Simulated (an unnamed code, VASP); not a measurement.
# AlRu in two plane-wave programs, part 2 of 2

One calculation is typed for both programs; each brings its own data sets. How far apart do they land? The cell is taken from a series of runs on this material, whose earlier steps may have relaxed, scaled, displaced or heated it; both programs get it as it stands.

VASP 6.6.1 and the unnamed code.

So far: Starting point; the unnamed code: zone-centre phonons, LDA.

**3. VASP: zone-centre phonons, LDA**

Level of this step: LDA; plane waves and PAW (Al, Ru_pv) (VASP).

The same cell, functional (in two slightly different forms), mesh and smearing now go to VASP, with its own data sets.

Lines of VASP's logs that name or quote its potential files are left out.

INCAR

```
SYSTEM = AlRu
PREC = Accurate
ENCUT = 500
EDIFF = 1E-08
NELM = 120
ISMEAR = 1
SIGMA = 0.2
LREAL = .FALSE.
ALGO = Normal
GGA = CA
NBANDS = 14
LASPH = .TRUE.
LORBIT = 11
LWAVE = .FALSE.
LCHARG = .FALSE.
ISIF = 2
IBRION = 8
GGA_COMPAT = .FALSE.
KPAR = 2
```

POSCAR

```
AlRu
1.0
    3.0717838963      0.0000000000      0.0000000000
    0.0000000000      3.0717838963      0.0000000000
    0.0000000000      0.0000000000      2.8541128496
Al Ru
1 1
Direct
    0.0000000000      0.0000000000      0.0000000000
    0.5000000000      0.5000000000      0.5000000000
```

KPOINTS

```
Automatic mesh
0
Gamma
16 16 16
0 0 0
```

PAW data sets: Al and Ru_pv (LDA family, release 64).

Launch:

```bash
> mpirun -np 2 vasp_std
```

Numbers of over 12 decimals in the logs are rounded to 6 here.

The log of the run:

```text
[banner, memory and clock lines left out]
running    2 mpi-ranks, on    1 nodes
 distrk:  each k-point on    1 cores,    2 groups
 distr:  one band on    1 cores,    1 groups

 POSCAR found type information on POSCAR AlRu
 POSCAR found :  2 types and       2 ions
 LDA part: xc-table for (Slater(with rela. corr.)+CA(PZ))
 , standard interpolation
 POSCAR, INCAR and KPOINTS ok, starting setup
 FFT: planning ... GRIDC
 FFT: planning ... GRID_SOFT
 FFT: planning ... GRID
 WAVECAR not read
 entering main loop
       N       E                     dE             d eps       ncg     rms          rms(c)
DAV:   1     0.110954407049E+03    0.11095E+03   -0.92858E+03 11684   0.110E+03
DAV:   2    -0.149199064547E+02   -0.12587E+03   -0.12014E+03 12618   0.314E+02
DAV:   3    -0.167706217542E+02   -0.18507E+01   -0.18392E+01 13886   0.404E+01
DAV:   4    -0.167850034758E+02   -0.14382E-01   -0.14379E-01 14744   0.357E+00
DAV:   5    -0.167852180355E+02   -0.21456E-03   -0.21454E-03 14494   0.359E-01    0.122E+01
DAV:   6    -0.162026721366E+02    0.58255E+00   -0.26303E+00 11820   0.185E+01    0.236E+00
DAV:   7    -0.161191706603E+02    0.83501E-01   -0.23430E-01 11922   0.571E+00    0.211E+00
DAV:   8    -0.160984371834E+02    0.20733E-01   -0.24880E-02 13938   0.123E+00    0.203E-01
DAV:   9    -0.160982209615E+02    0.21622E-03   -0.71219E-04 14530   0.166E-01    0.125E-01
DAV:  10    -0.160981940417E+02    0.26920E-04   -0.54187E-05 13552   0.827E-02    0.113E-02
DAV:  11    -0.160981929063E+02    0.11354E-05   -0.50098E-06 14482   0.241E-02    0.736E-03
DAV:  12    -0.160981928181E+02    0.88163E-07   -0.18358E-07 14724   0.425E-03    0.150E-03
DAV:  13    -0.160981928119E+02    0.62153E-08   -0.11019E-08 10600   0.127E-03
   1 F= -.16098193E+02 E0= -.16097921E+02  d E =-.816130E-03
 Linear response reoptimize wavefunctions to high precision
DAV:   1    -0.160981928119E+02   -0.11823E-10   -0.90324E-10 11106   0.315E-04
 Linear response DOF=           4
 Linear response progress:
  Degree of freedom:   1/  4
       N       E                     dE             d eps       ncg     rms          rms(c)
RMM:   1    -0.706642050814E-02   -0.70664E-02    0.60306E-03 37831   0.114E+00
RMM:   2    -0.653396020426E-02    0.53246E-03   -0.45042E-04 30688   0.151E-01    0.651E-02
RMM:   3    -0.644954605703E-02    0.84414E-04   -0.22900E-04 29926   0.886E-02    0.297E-02
RMM:   4    -0.651312559505E-02   -0.63580E-04   -0.10399E-04 31941   0.567E-02    0.759E-03
RMM:   5    -0.651331245443E-02   -0.18686E-06   -0.32478E-06 30596   0.165E-02    0.208E-03
RMM:   6    -0.651742333794E-02   -0.41109E-05   -0.37015E-07 34083   0.477E-03    0.827E-04
RMM:   7    -0.651547983041E-02    0.19435E-05   -0.38785E-08 33395   0.144E-03    0.112E-04
RMM:   8    -0.651557313825E-02   -0.93308E-07   -0.36304E-09 34976   0.348E-04    0.885E-05
RMM:   9    -0.651567399158E-02   -0.10085E-06   -0.30638E-09 36728   0.105E-04    0.148E-05
RMM:  10    -0.651568560579E-02   -0.11614E-07   -0.25162E-09 37042   0.467E-05    0.281E-06
RMM:  11    -0.651568712055E-02   -0.15148E-08   -0.16835E-13 40745   0.291E-05    0.213E-06
 first order change of Fermi-energy   0.16553E-03
 force on displaced ion       1 direction 1 :  -7.123   0.000   0.000
 Linear response progress:
  Degree of freedom:   2/  4
       N       E                     dE             d eps       ncg     rms          rms(c)
RMM:   1    -0.554167971422E-02   -0.55417E-02    0.11995E-03 21126   0.925E-01
RMM:   2    -0.520462734705E-02    0.33705E-03   -0.27236E-04 16760   0.120E-01    0.528E-02
RMM:   3    -0.517584388037E-02    0.28783E-04   -0.99366E-05 16609   0.618E-02    0.266E-02
RMM:   4    -0.522927129933E-02   -0.53427E-04   -0.58669E-05 17671   0.449E-02    0.620E-03
RMM:   5    -0.523133463797E-02   -0.20633E-05   -0.15470E-06 17101   0.116E-02    0.142E-03
RMM:   6    -0.523264300684E-02   -0.13084E-05   -0.10937E-07 19510   0.290E-03    0.582E-04
RMM:   7    -0.523175390806E-02    0.88910E-06   -0.11523E-08 18359   0.874E-04    0.883E-05
RMM:   8    -0.523184694938E-02   -0.93041E-07   -0.26403E-09 19775   0.248E-04    0.548E-05
RMM:   9    -0.523193547652E-02   -0.88527E-07   -0.15340E-09 19792   0.820E-05    0.188E-05
RMM:  10    -0.523193347021E-02    0.20063E-08   -0.36641E-09 21254   0.393E-05    0.162E-06
 first order change of Fermi-energy  -0.27721E-03
 force on displaced ion       1 direction 3 :  -0.000   0.000  -6.496
 Linear response progress:
  Degree of freedom:   3/  4
       N       E                     dE             d eps       ncg     rms          rms(c)
RMM:   1    -0.538547959061E+00   -0.53855E+00    0.42585E+00 21396   0.643E+01
RMM:   2    -0.647865480680E+00   -0.10932E+00   -0.12312E-01 30289   0.310E+00    0.158E-01
RMM:   3    -0.648227874665E+00   -0.36239E-03   -0.21743E-03 35188   0.355E-01    0.896E-02
RMM:   4    -0.647847695791E+00    0.38018E-03   -0.23319E-04 35328   0.139E-01    0.200E-02
RMM:   5    -0.647774852594E+00    0.72843E-04   -0.20867E-05 38230   0.358E-02    0.114E-02
RMM:   6    -0.647696911756E+00    0.77941E-04   -0.21399E-06 37693   0.111E-02    0.589E-04
RMM:   7    -0.647700181119E+00   -0.32694E-05   -0.95292E-07 40515   0.265E-03    0.363E-04
RMM:   8    -0.647704067827E+00   -0.38867E-05   -0.34816E-07 40401   0.975E-04    0.126E-04
RMM:   9    -0.647705348718E+00   -0.12809E-05   -0.23684E-07 41692   0.546E-04    0.569E-05
RMM:  10    -0.647706339703E+00   -0.99099E-06   -0.16997E-07 42267   0.373E-04    0.961E-06
RMM:  11    -0.647706368743E+00   -0.29040E-07   -0.11349E-07 44617   0.260E-04    0.529E-06
RMM:  12    -0.647706335439E+00    0.33303E-07   -0.85954E-08 46263   0.216E-04    0.223E-06
RMM:  13    -0.647706284711E+00    0.50729E-07   -0.75959E-08 46028   0.192E-04    0.782E-07
RMM:  14    -0.647706287572E+00   -0.28616E-08   -0.68782E-08 46599   0.178E-04    0.616E-07
 first order change of Fermi-energy   0.81973E-03
 force on displaced ion       2 direction 1 :  -7.136   0.000   0.000
 Linear response progress:
  Degree of freedom:   4/  4
       N       E                     dE             d eps       ncg     rms          rms(c)
RMM:   1    -0.526536617775E+00   -0.52654E+00    0.40193E+00 11994   0.637E+01
RMM:   2    -0.632695967700E+00   -0.10616E+00   -0.11815E-01 16883   0.302E+00    0.141E-01
RMM:   3    -0.632778940500E+00   -0.82973E-04   -0.21584E-03 19473   0.352E-01    0.788E-02
RMM:   4    -0.632153649054E+00    0.62529E-03   -0.21320E-04 19816   0.134E-01    0.203E-02
RMM:   5    -0.632088081633E+00    0.65567E-04   -0.16771E-05 20708   0.330E-02    0.821E-03
RMM:   6    -0.632053752238E+00    0.34329E-04   -0.18097E-06 21437   0.959E-03    0.104E-03
RMM:   7    -0.632056084506E+00   -0.23323E-05   -0.44064E-07 21755   0.235E-03    0.463E-04
RMM:   8    -0.632057840955E+00   -0.17564E-05   -0.26613E-07 22552   0.950E-04    0.171E-04
RMM:   9    -0.632058224817E+00   -0.38386E-06   -0.21738E-07 22425   0.541E-04    0.721E-05
RMM:  10    -0.632059437085E+00   -0.12123E-05   -0.12258E-07 23542   0.342E-04    0.805E-06
RMM:  11    -0.632059259745E+00    0.17734E-06   -0.94582E-08 24516   0.228E-04    0.523E-06
RMM:  12    -0.632059251517E+00    0.82283E-08   -0.63639E-08 24862   0.189E-04    0.158E-06
 first order change of Fermi-energy   0.22435E-02
 force on displaced ion       2 direction 3 :  -0.000   0.000  -6.511
 Linear response finished
```

From OUTCAR (step 3):

```text
ion  position               nearest neighbor table
   1  0.000  0.000  0.000-   2 2.60   2 2.60   2 2.60   2 2.60   2 2.60   2 2.60   2 2.60   2 2.60

  LATTYP: Found a simple tetragonal cell.
 ALAT       =     3.0717838963
 C/A-ratio  =     0.9291385546

 Subroutine GETGRP returns: Found 16 space group operations
 (whereof 16 operations were pure point group operations)

The static configuration has the point symmetry D_4h.

 Found    405 irreducible k-points:

   k-points           NKPTS =    405   k-points in BZ     NKDIM =    405   number of bands    NBANDS=     14

   dimension x,y,z NGX =    24 NGY =   24 NGZ =   24
   dimension x,y,z NGXF=    48 NGYF=   48 NGZF=   48

   ENCUT  =  500.0 eV  36.75 Ry    6.06 a.u.   5.60  5.60  5.20*2*pi/ulx,y,z

   NELECT =      17.0000    total number of electrons

 k-points in reciprocal lattice and weights: Automatic mesh
   0.00000000  0.00000000  0.00000000       0.000
   0.06250000  0.00000000  0.00000000       0.001
   0.12500000  0.00000000  0.00000000       0.001
   0.18750000  0.00000000  0.00000000       0.001
   0.25000000  0.00000000  0.00000000       0.001
   0.31250000  0.00000000  0.00000000       0.001
   0.37500000  0.00000000  0.00000000       0.001
   0.43750000  0.00000000  0.00000000       0.001
   0.50000000  0.00000000  0.00000000       0.000
[...]
0.50000000  0.43750000  0.50000000       0.001
   0.50000000  0.50000000  0.50000000       0.000

 average (electrostatic) potential at core
       1 -66.9456       2 -68.5243

  Total       -2.1058005     -2.1058005      0.0942044      0.0000000      0.0000000      0.0000000
  in kB     -125.2781570   -125.2781570      5.6044021      0.0000000      0.0000000      0.0000000
  external PRESSURE =     -81.6506373 kB  Pullay stress =       0.0000000 kB

  energy-cutoff  :      500.00
  volume of cell :       26.93
      direct lattice vectors                 reciprocal lattice vectors
     3.071783896  0.000000000  0.000000000     0.325543734  0.000000000  0.000000000
     0.000000000  3.071783896  0.000000000     0.000000000  0.325543734  0.000000000
     0.000000000  0.000000000  2.854112850     0.000000000  0.000000000  0.350371570

 POSITION                                       TOTAL-FORCE (eV/Angst)
 -----------------------------------------------------------------------------------
      0.00000      0.00000      0.00000         0.000000      0.000000      0.000000
      1.53589      1.53589      1.42706         0.000000      0.000000      0.000000
 -----------------------------------------------------------------------------------
    total drift:                                0.000000     -0.000000     -0.000000

 Eigenvectors and eigenvalues of the dynamical matrix
 ----------------------------------------------------

   1 f  =    9.042893 THz    56.818171 2PiTHz  301.638436 cm-1    37.398383 meV
             X         Y         Z           dx          dy          dz
      0.000000  0.000000  0.000000     0.888244   -0.000000    0.000000
      1.535892  1.535892  1.427056    -0.459372    0.000000    0.000000

   2 f  =    9.042893 THz    56.818171 2PiTHz  301.638436 cm-1    37.398383 meV
             X         Y         Z           dx          dy          dz
      0.000000  0.000000  0.000000    -0.000000   -0.888244    0.000000
      1.535892  1.535892  1.427056     0.000000    0.459372    0.000000

   3 f  =    8.636263 THz    54.263243 2PiTHz  288.074739 cm-1    35.716699 meV
             X         Y         Z           dx          dy          dz
      0.000000  0.000000  0.000000     0.000000    0.000000    0.888210
      1.535892  1.535892  1.427056     0.000000    0.000000   -0.459437

   4 f/i=    0.003515 THz     0.022088 2PiTHz    0.117261 cm-1     0.014539 meV
             X         Y         Z           dx          dy          dz
      0.000000  0.000000  0.000000    -0.433106   -0.153107    0.000000
      1.535892  1.535892  1.427056    -0.837456   -0.296050    0.000000

   5 f/i=    0.003515 THz     0.022088 2PiTHz    0.117261 cm-1     0.014539 meV
             X         Y         Z           dx          dy          dz
      0.000000  0.000000  0.000000    -0.153107    0.433106    0.000000
      1.535892  1.535892  1.427056    -0.296050    0.837456    0.000000

   6 f/i=    0.003991 THz     0.025075 2PiTHz    0.133120 cm-1     0.016505 meV
             X         Y         Z           dx          dy          dz
      0.000000  0.000000  0.000000     0.000000    0.000000   -0.459437
      1.535892  1.535892  1.427056     0.000000    0.000000   -0.888210

 ELASTIC MODULI CONTR FROM IONIC RELAXATION (kBar)
 Direction    XX          YY          ZZ          XY          YZ          ZX
 --------------------------------------------------------------------------------
 XX           0.0000      0.0000      0.0000      0.0000      0.0000      0.0000
 YY           0.0000      0.0000      0.0000      0.0000      0.0000      0.0000
 ZZ           0.0000      0.0000      0.0000      0.0000      0.0000      0.0000
 XY           0.0000      0.0000      0.0000      0.0000      0.0000      0.0000
 YZ           0.0000      0.0000      0.0000      0.0000      0.0000      0.0000
 ZX           0.0000      0.0000      0.0000      0.0000      0.0000      0.0000
 --------------------------------------------------------------------------------
```

This run has no spin polarisation. Its electron count is odd, so without a moment it is a metal by construction.

**4. Side by side**

Known differences besides the potentials themselves: the two LDA forms differ slightly; the data sets hold 19 valence electrons in the unnamed code (on its PAW soft_1 files) and 17 in VASP; the cutoff is 420 eV in the unnamed code and 500 eV in VASP; VASP's log shows a relativistic correction to its local exchange, the unnamed code's none. Total energies have different zeros and are not compared.

Compared:

| quantity | unnamed code | VASP | difference |
| --- | --- | --- | --- |
| optical mode 1 (cm⁻¹) | 285.7 | 288.1 | -0.82 % |
| optical mode 2 to 3 (cm⁻¹) | 298.8 | 301.6 | -0.93 % |

Modes are paired by rising frequency, not by their patterns, so a pair may set unlike modes beside each other; they are those without the splitting of longitudinal modes.

**5. Summary of results**

```
r.m.s. difference of the optical zone-centre modes, each program's sorted by frequency (zone-centre phonons, LDA) : 2.7 cm⁻¹
difference in optical mode 2 to 3 (zone-centre phonons, LDA)                                                      : -0.9 %
```

**Reading.** The r.m.s. difference of the optical zone-centre modes, each program's sorted by frequency is 2.7 cm⁻¹ (zone-centre phonons, LDA). The data sets hold unlike numbers of valence electrons (19 in the unnamed code and 17 in VASP), so part of the differences may come from the potentials. Among the rows given in per cent, the largest difference of the zone-centre phonons, LDA pair is in optical mode 2 to 3, -0.9 %. Such differences can come from data sets, numerical settings and the points named under the comparisons, not from the functional's error against experiment.

[Lines on the potential files, build, host, timing and source positions are cut from VASP's logs without a mark.]

[Logs are printed without paths, hosts, clocks, repeated set-up lines and the standing remarks that a program may print on its own settings, such as how far it seeks lower states.]

[Hosts, paths, dates, database ids (printed as entryN), source tags and the programs' standing remarks are cut or masked in the printed files.]

[VASP runs that did not converge can be left out without a line of their own.]
